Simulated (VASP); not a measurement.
# GdTl3 (Pm-3m) in VASP: single point with PBEsol+U

Aim: the single point of GdTl3 with PBEsol+U.

All numbers are computed with VASP 6.6.1; they aren't measurements. Logs are shortened: lines on timing, memory, paths and dates and some standing lists are left out, and cuts for length are marked.

### 1 The cell of the first run

It takes space group Pm-3m (No. 221, cubic). The conventional cell has a = 4.690 Å, b = 4.690 Å, c = 4.690 Å, α = 90.00°, β = 90.00°, γ = 90.00°. Gd (site symmetry m-3m) has 12 Tl at 3.32 Å within 4.4 Å. Tl (site symmetry 4/mmm) has 4 Gd at 3.32 Å and 8 Tl at 3.32 Å within 4.4 Å. Tl (site symmetry 4/mmm) has 4 Gd at 3.32 Å and 8 Tl at 3.32 Å within 4.4 Å.

### 2 Single point, PBEsol+U, collinear spin, antiferromagnetic start

The input, INCAR:

```
PREC = Accurate
ENCUT = 520
EDIFF = 1E-7
ISMEAR = -1
SIGMA = 0.1
LREAL = False
LASPH = True
NELM = 150
ALGO = Normal
ISIF = 2
LWAVE = False
LCHARG = True
ISPIN = 2
MAGMOM = 7 -7 0 0 0 0 0 0
LORBIT = 11
LMAXMIX = 6
LDAU = True
LDAUTYPE = 2
LDAUL = 3 -1
LDAUU = 6 0
LDAUJ = 0 0
LDAUPRINT = 1
GGA = PS
LVHAR = True
NBANDS = 71
KPAR = 4
```

The input, KPOINTS:

```
regular mesh
0
Gamma
  8 4 8
```

The input, POSCAR:

```
GdTl3
1.0
    4.6900000000      0.0000000000      0.0000000000
    0.0000000000      9.3800000000      0.0000000000
    0.0000000000      4.6900000000      4.6900000000
Gd Tl
2 6
Direct
    0.0000000000      0.0000000000      0.0000000000
    0.0000000000      0.5000000000      0.0000000000
    0.0000000000      0.0000000000      0.5000000000
    0.0000000000      0.5000000000      0.5000000000
    0.5000000000      0.7500000000      0.5000000000
    0.5000000000      0.2500000000      0.5000000000
    0.5000000000      0.2500000000      0.0000000000
    0.5000000000      0.7500000000      0.0000000000
```

Potentials or basis: VASP PAW PBE potentials, release 64 (Gd, Tl_d).

Run with:

```bash
> cat potpaw_PBE.64/Gd/POTCAR potpaw_PBE.64/Tl_d/POTCAR > POTCAR
> mpirun -np 4 vasp_std > vasp.out
```

OUTCAR:

```text
PREC = Accurate
   ENCUT = 520
   EDIFF = 1E-7
   ISMEAR = -1
   LREAL = False
   LASPH = True
   NELM = 150
   ISIF = 2
   ISPIN = 2
   LORBIT = 11
   GGA = PS

 ion  position               nearest neighbor table
   1  0.000  0.000  0.000-   3 3.32   5 3.32   7 3.32   8 3.32   3 3.32   4 3.32   6 3.32   4 3.32
                             5 3.32   7 3.32   8 3.32   6 3.32
   2  0.000  0.500  0.000-   4 3.32   6 3.32   7 3.32   8 3.32   3 3.32   4 3.32   5 3.32   3 3.32
                             6 3.32   7 3.32   8 3.32   5 3.32
   3  0.000  0.000  0.500-   1 3.32   5 3.32   6 3.32   8 3.32   1 3.32   2 3.32   7 3.32   2 3.32
                             5 3.32   6 3.32   8 3.32   7 3.32
   4  0.000  0.500  0.500-   2 3.32   5 3.32   6 3.32   7 3.32   1 3.32   2 3.32   8 3.32   1 3.32
                             5 3.32   6 3.32   7 3.32   8 3.32
   5  0.500  0.750  0.500-   2 3.32   3 3.32   4 3.32   8 3.32   1 3.32   7 3.32   8 3.32   7 3.32
                             2 3.32   3 3.32   4 3.32   1 3.32
   6  0.500  0.250  0.500-   1 3.32   3 3.32   4 3.32   7 3.32   2 3.32   7 3.32   8 3.32   8 3.32
                             1 3.32   3 3.32   4 3.32   2 3.32
   7  0.500  0.250  0.000-   1 3.32   2 3.32   3 3.32   6 3.32   4 3.32   5 3.32   6 3.32   5 3.32
                             1 3.32   2 3.32   3 3.32   4 3.32
   8  0.500  0.750  0.000-   1 3.32   2 3.32   4 3.32   5 3.32   3 3.32   5 3.32   6 3.32   6 3.32
                             1 3.32   2 3.32   4 3.32   3 3.32

  LATTYP: Found a simple tetragonal cell.
 ALAT       =     6.6326616075
 C/A-ratio  =     0.7071067812

  Lattice vectors:

 A1 = (   0.0000000000,   4.6900000000,  -4.6900000000)
 A2 = (   0.0000000000,   4.6900000000,   4.6900000000)
 A3 = (   4.6900000000,   0.0000000000,   0.0000000000)

Analysis of symmetry for initial positions (statically):
=====================================================================
 Subroutine PRICEL returns following result:

  LATTYP: Found a simple cubic cell.
 ALAT       =     4.6900000000
[... 12 lines left out ...]
 Subroutine GETGRP returns: Found 16 space group operations
 (whereof 16 operations were pure point group operations)
 out of a pool of 16 trial point group operations.

The static configuration has the point symmetry D_4h.

Analysis of symmetry for dynamics (positions and initial velocities):
=====================================================================
 Subroutine PRICEL returns following result:

  LATTYP: Found a simple cubic cell.
 ALAT       =     4.6900000000
[... 12 lines left out ...]
 Subroutine GETGRP returns: Found 16 space group operations
 (whereof 16 operations were pure point group operations)
 out of a pool of 16 trial point group operations.

The dynamic configuration has the point symmetry D_4h.

Analysis of structural, dynamic, and magnetic symmetry:
=====================================================================
 Subroutine PRICEL returns following result:

  LATTYP: Found a simple cubic cell.
 ALAT       =     4.6900000000
[... 12 lines left out ...]
 Subroutine GETGRP returns: Found 16 space group operations
 (whereof 16 operations were pure point group operations)
 out of a pool of 16 trial point group operations.

The overall configuration has the point symmetry D_4h.

 Subroutine INISYM returns: Found 16 space group operations
[... 210 lines left out ...]
 occupancies and eigenvectors

  o =  0.0016  v =  0.0000  0.0000  0.0000  0.0000  0.6124  0.0000 -0.7906  0.0000  0.0000  0.0000  0.0000  0.0000  0.0000  0.0000      0.0000  0.0000  0.0000  0.0000  0.0000  0.0000  0.0000  0.0000  0.0000  0.0000  0.0000  0.0000  0.0000  0.0000
  o =  0.0017  v =  0.0000  1.0000  0.0000 -0.0000 -0.0000 -0.0000  0.0000  0.0000  0.0000  0.0000  0.0000  0.0000  0.0000  0.0000      0.0000  0.0000  0.0000  0.0000  0.0000  0.0000  0.0000  0.0000  0.0000  0.0000  0.0000  0.0000  0.0000  0.0000
  o =  0.0017  v =  0.7359 -0.0000  0.6771 -0.0005 -0.0000 -0.0000  0.0000  0.0000  0.0000  0.0000  0.0000  0.0000  0.0000  0.0000      0.0000  0.0000  0.0000  0.0000  0.0000  0.0000  0.0000  0.0000  0.0000  0.0000  0.0000  0.0000  0.0000  0.0000
  o =  0.0017  v =  0.0004  0.0000  0.0004  0.9964 -0.0000  0.0847  0.0000  0.0000  0.0000  0.0000  0.0000  0.0000  0.0000  0.0000      0.0000  0.0000  0.0000  0.0000  0.0000  0.0000  0.0000  0.0000  0.0000  0.0000  0.0000  0.0000  0.0000  0.0000
  o =  0.0028  v = -0.0000 -0.0000 -0.0000  0.0847 -0.0000 -0.9964 -0.0000  0.0000  0.0000  0.0000  0.0000  0.0000  0.0000  0.0000      0.0000  0.0000  0.0000  0.0000  0.0000  0.0000  0.0000  0.0000  0.0000  0.0000  0.0000  0.0000  0.0000  0.0000
  o =  0.0028  v =  0.6771  0.0000 -0.7359  0.0000 -0.0000  0.0000 -0.0000  0.0000  0.0000  0.0000  0.0000  0.0000  0.0000  0.0000      0.0000  0.0000  0.0000  0.0000  0.0000  0.0000  0.0000  0.0000  0.0000  0.0000  0.0000  0.0000  0.0000  0.0000
  o =  0.0030  v =  0.0000 -0.0000 -0.0000  0.0000  0.7906 -0.0000  0.6124  0.0000  0.0000  0.0000  0.0000  0.0000  0.0000  0.0000      0.0000  0.0000  0.0000  0.0000  0.0000  0.0000  0.0000  0.0000  0.0000  0.0000  0.0000  0.0000  0.0000  0.0000
  o =  0.9902  v =  0.0000  0.0000  0.0000  0.0000  0.0000  0.0000  0.0000 -0.0000 -1.0000  0.0000 -0.0000  0.0000 -0.0000  0.0000      0.0000  0.0000  0.0000  0.0000  0.0000  0.0000  0.0000  0.0000  0.0000  0.0000  0.0000  0.0000  0.0000  0.0000
  o =  0.9903  v =  0.0000  0.0000  0.0000  0.0000  0.0000  0.0000  0.0000  0.0000  0.0000 -0.0000 -0.0000  0.7906  0.0000  0.6124      0.0000  0.0000  0.0000  0.0000  0.0000  0.0000  0.0000  0.0000  0.0000  0.0000  0.0000  0.0000  0.0000  0.0000
  o =  0.9903  v =  0.0000  0.0000  0.0000  0.0000  0.0000  0.0000  0.0000 -0.8100  0.0000  0.5864 -0.0000  0.0000  0.0000 -0.0000      0.0000  0.0000  0.0000  0.0000  0.0000  0.0000  0.0000  0.0000  0.0000  0.0000  0.0000  0.0000  0.0000  0.0000
  o =  0.9903  v =  0.0000  0.0000  0.0000  0.0000  0.0000  0.0000  0.0000 -0.0000  0.0000  0.0000  0.2813  0.0000 -0.9596  0.0000      0.0000  0.0000  0.0000  0.0000  0.0000  0.0000  0.0000  0.0000  0.0000  0.0000  0.0000  0.0000  0.0000  0.0000
  o =  0.9904  v =  0.0000  0.0000  0.0000  0.0000  0.0000  0.0000  0.0000 -0.5864 -0.0000 -0.8100  0.0000 -0.0000 -0.0000  0.0000      0.0000  0.0000  0.0000  0.0000  0.0000  0.0000  0.0000  0.0000  0.0000  0.0000  0.0000  0.0000  0.0000  0.0000
  o =  0.9904  v =  0.0000  0.0000  0.0000  0.0000  0.0000  0.0000  0.0000  0.0000 -0.0000 -0.0000  0.9596 -0.0000  0.2813  0.0000      0.0000  0.0000  0.0000  0.0000  0.0000  0.0000  0.0000  0.0000  0.0000  0.0000  0.0000  0.0000  0.0000  0.0000
  o =  0.9904  v =  0.0000  0.0000  0.0000  0.0000  0.0000  0.0000  0.0000 -0.0000  0.0000  0.0000 -0.0000 -0.6124 -0.0000  0.7906      0.0000  0.0000  0.0000  0.0000  0.0000  0.0000  0.0000  0.0000  0.0000  0.0000  0.0000  0.0000  0.0000  0.0000

 number of electron     113.9999992 magnetization       0.0000000

 Free energy of the ion-electron system (eV)
  ---------------------------------------------------
  ext. energy  EPLUGINS =         0.00000000
  ---------------------------------------------------
  free energy    TOTEN  =       -41.84201702 eV

  energy without entropy =      -41.72456196  energy(sigma->0) =      -41.78328949

 E-fermi :   6.7550     XC(G=0): -11.0162

 val. band max:        6.7468668487   @ k =   0.3750   0.0000   0.3750
 cond. band min:       6.7575066541   @ k =   0.3750   0.2500   0.0000
 fundamental gap:      0.0106398054
 Fermi energy:         6.7550332365

 spin component 1

 k-point     1 :       0.0000    0.0000    0.0000
  band No.  band energies     occupation
      1     -38.9707      1.00000
      2     -35.7610      1.00000
      3     -16.3315      1.00000
      4     -16.3315      1.00000
      5     -16.3147      1.00000
      6     -14.0450      1.00000
[... 3449 lines left out ...]
     68       9.6688      0.00000
     69       9.6859      0.00000

 [... further k-points ...]

 [bands above 69 left out]

------------------------ aborting loop because EDIFF is reached ----------------------------------------

  FORCE on cell =-STRESS in cart. coord.  units (eV):
  Direction    XX          YY          ZZ          XY          YZ          ZX
  --------------------------------------------------------------------------------------
  -------------------------------------------------------------------------------------
  Total        0.2529305      0.2592734      0.2592734      0.0000000      0.0000000      0.0000000
  in kB        1.9640981      2.0133534      2.0133534      0.0000000      0.0000000      0.0000000
  external PRESSURE =       1.9969350 kB  Pullay stress =       0.0000000 kB

 VOLUME and BASIS-vectors are now :
 -----------------------------------------------------------------------------
  energy-cutoff  :      520.00
  volume of cell :      206.32
      direct lattice vectors                 reciprocal lattice vectors
     4.690000000  0.000000000  0.000000000     0.213219616  0.000000000  0.000000000
     0.000000000  9.380000000  0.000000000     0.000000000  0.106609808 -0.106609808
     0.000000000  4.690000000  4.690000000     0.000000000  0.000000000  0.213219616

 POSITION                                       TOTAL-FORCE (eV/Angst)
 -----------------------------------------------------------------------------------
      0.00000      0.00000      0.00000         0.000000     -0.000000      0.000000
      0.00000      4.69000      0.00000         0.000000      0.000000      0.000000
      0.00000      2.34500      2.34500        -0.000000      0.000000      0.000000
      0.00000      7.03500      2.34500        -0.000000      0.000000      0.000000
      2.34500      9.38000      2.34500        -0.000000     -0.000000     -0.000000
      2.34500      4.69000      2.34500        -0.000000      0.000000     -0.000000
      2.34500      2.34500      0.00000         0.000000     -0.000000      0.000000
      2.34500      7.03500      0.00000         0.000000      0.000000      0.000000
 -----------------------------------------------------------------------------------
    total drift:                                0.000000      0.000000     -0.000000

  FREE ENERGIE OF THE ION-ELECTRON SYSTEM (eV)
  ---------------------------------------------------
  free  energy   TOTEN  =       -41.8420170175 eV

  energy  without entropy=      -41.7245619576  energy(sigma->0) =      -41.78328949

 total charge

# of ion       s       p       d       f       tot
--------------------------------------------------
    1        2.026   5.571   0.607   6.942  15.145
    2        2.026   5.571   0.607   6.942  15.145
    3        1.100   0.570   9.626   0.000  11.297
    4        1.100   0.570   9.626   0.000  11.297
    5        1.100   0.572   9.626   0.000  11.298
    6        1.100   0.572   9.626   0.000  11.298
    7        1.100   0.572   9.626   0.000  11.298
    8        1.100   0.572   9.626   0.000  11.298
--------------------------------------------------
tot         10.653  14.570  58.968  13.884  98.075

 magnetization (x)

# of ion       s       p       d       f       tot
--------------------------------------------------
    1       -0.000  -0.075   0.143   6.912   6.980
    2        0.000   0.075  -0.143  -6.912  -6.980
    3        0.000   0.000   0.000   0.000   0.000
    4        0.000   0.000   0.000   0.000   0.000
    5        0.000   0.000   0.000   0.000   0.000
    6        0.000   0.000   0.000   0.000   0.000
    7        0.000   0.000   0.000   0.000   0.000
    8        0.000   0.000   0.000   0.000   0.000
--------------------------------------------------
tot          0.000   0.000   0.000   0.000   0.000
```

It took 7.7 min on 4 MPI ranks of Intel Xeon 6975P-C (Granite Rapids), shared host; peak memory 1.1 GiB.

What came out:

```yaml
Free_energy: -41.8420 eV
Pressure: 0.2 GPa
Band_gap_on_the_k_mesh: zero (filled and empty bands overlap)
Net_moment: 0.00 μB per cell
Site_moments: Gd +6.98, -6.98; Tl +0.00 μB
Valence_electrons_inside_the_program's_atomic_spheres: Gd 15.14; Tl 11.30
```

Eigenvalues of the final occupation matrices:
```tsv
site	spin	trace	eigenvalues
site 1 f	1	6.93	0.99 0.99 0.99 0.99 0.99 0.99 0.99
site 1 f	2	0.02	0.00 0.00 0.00 0.00 0.00 0.00 0.00
site 2 f	1	0.02	0.00 0.00 0.00 0.00 0.00 0.00 0.00
site 2 f	2	6.93	0.99 0.99 0.99 0.99 0.99 0.99 0.99
```

Caveat: the PAW data sets were made with another functional, which shifts forces and pressure a little; spin-orbit coupling is left out, which moves the levels of the heavy elements. The state reached can hang on the start; a lower one may exist.
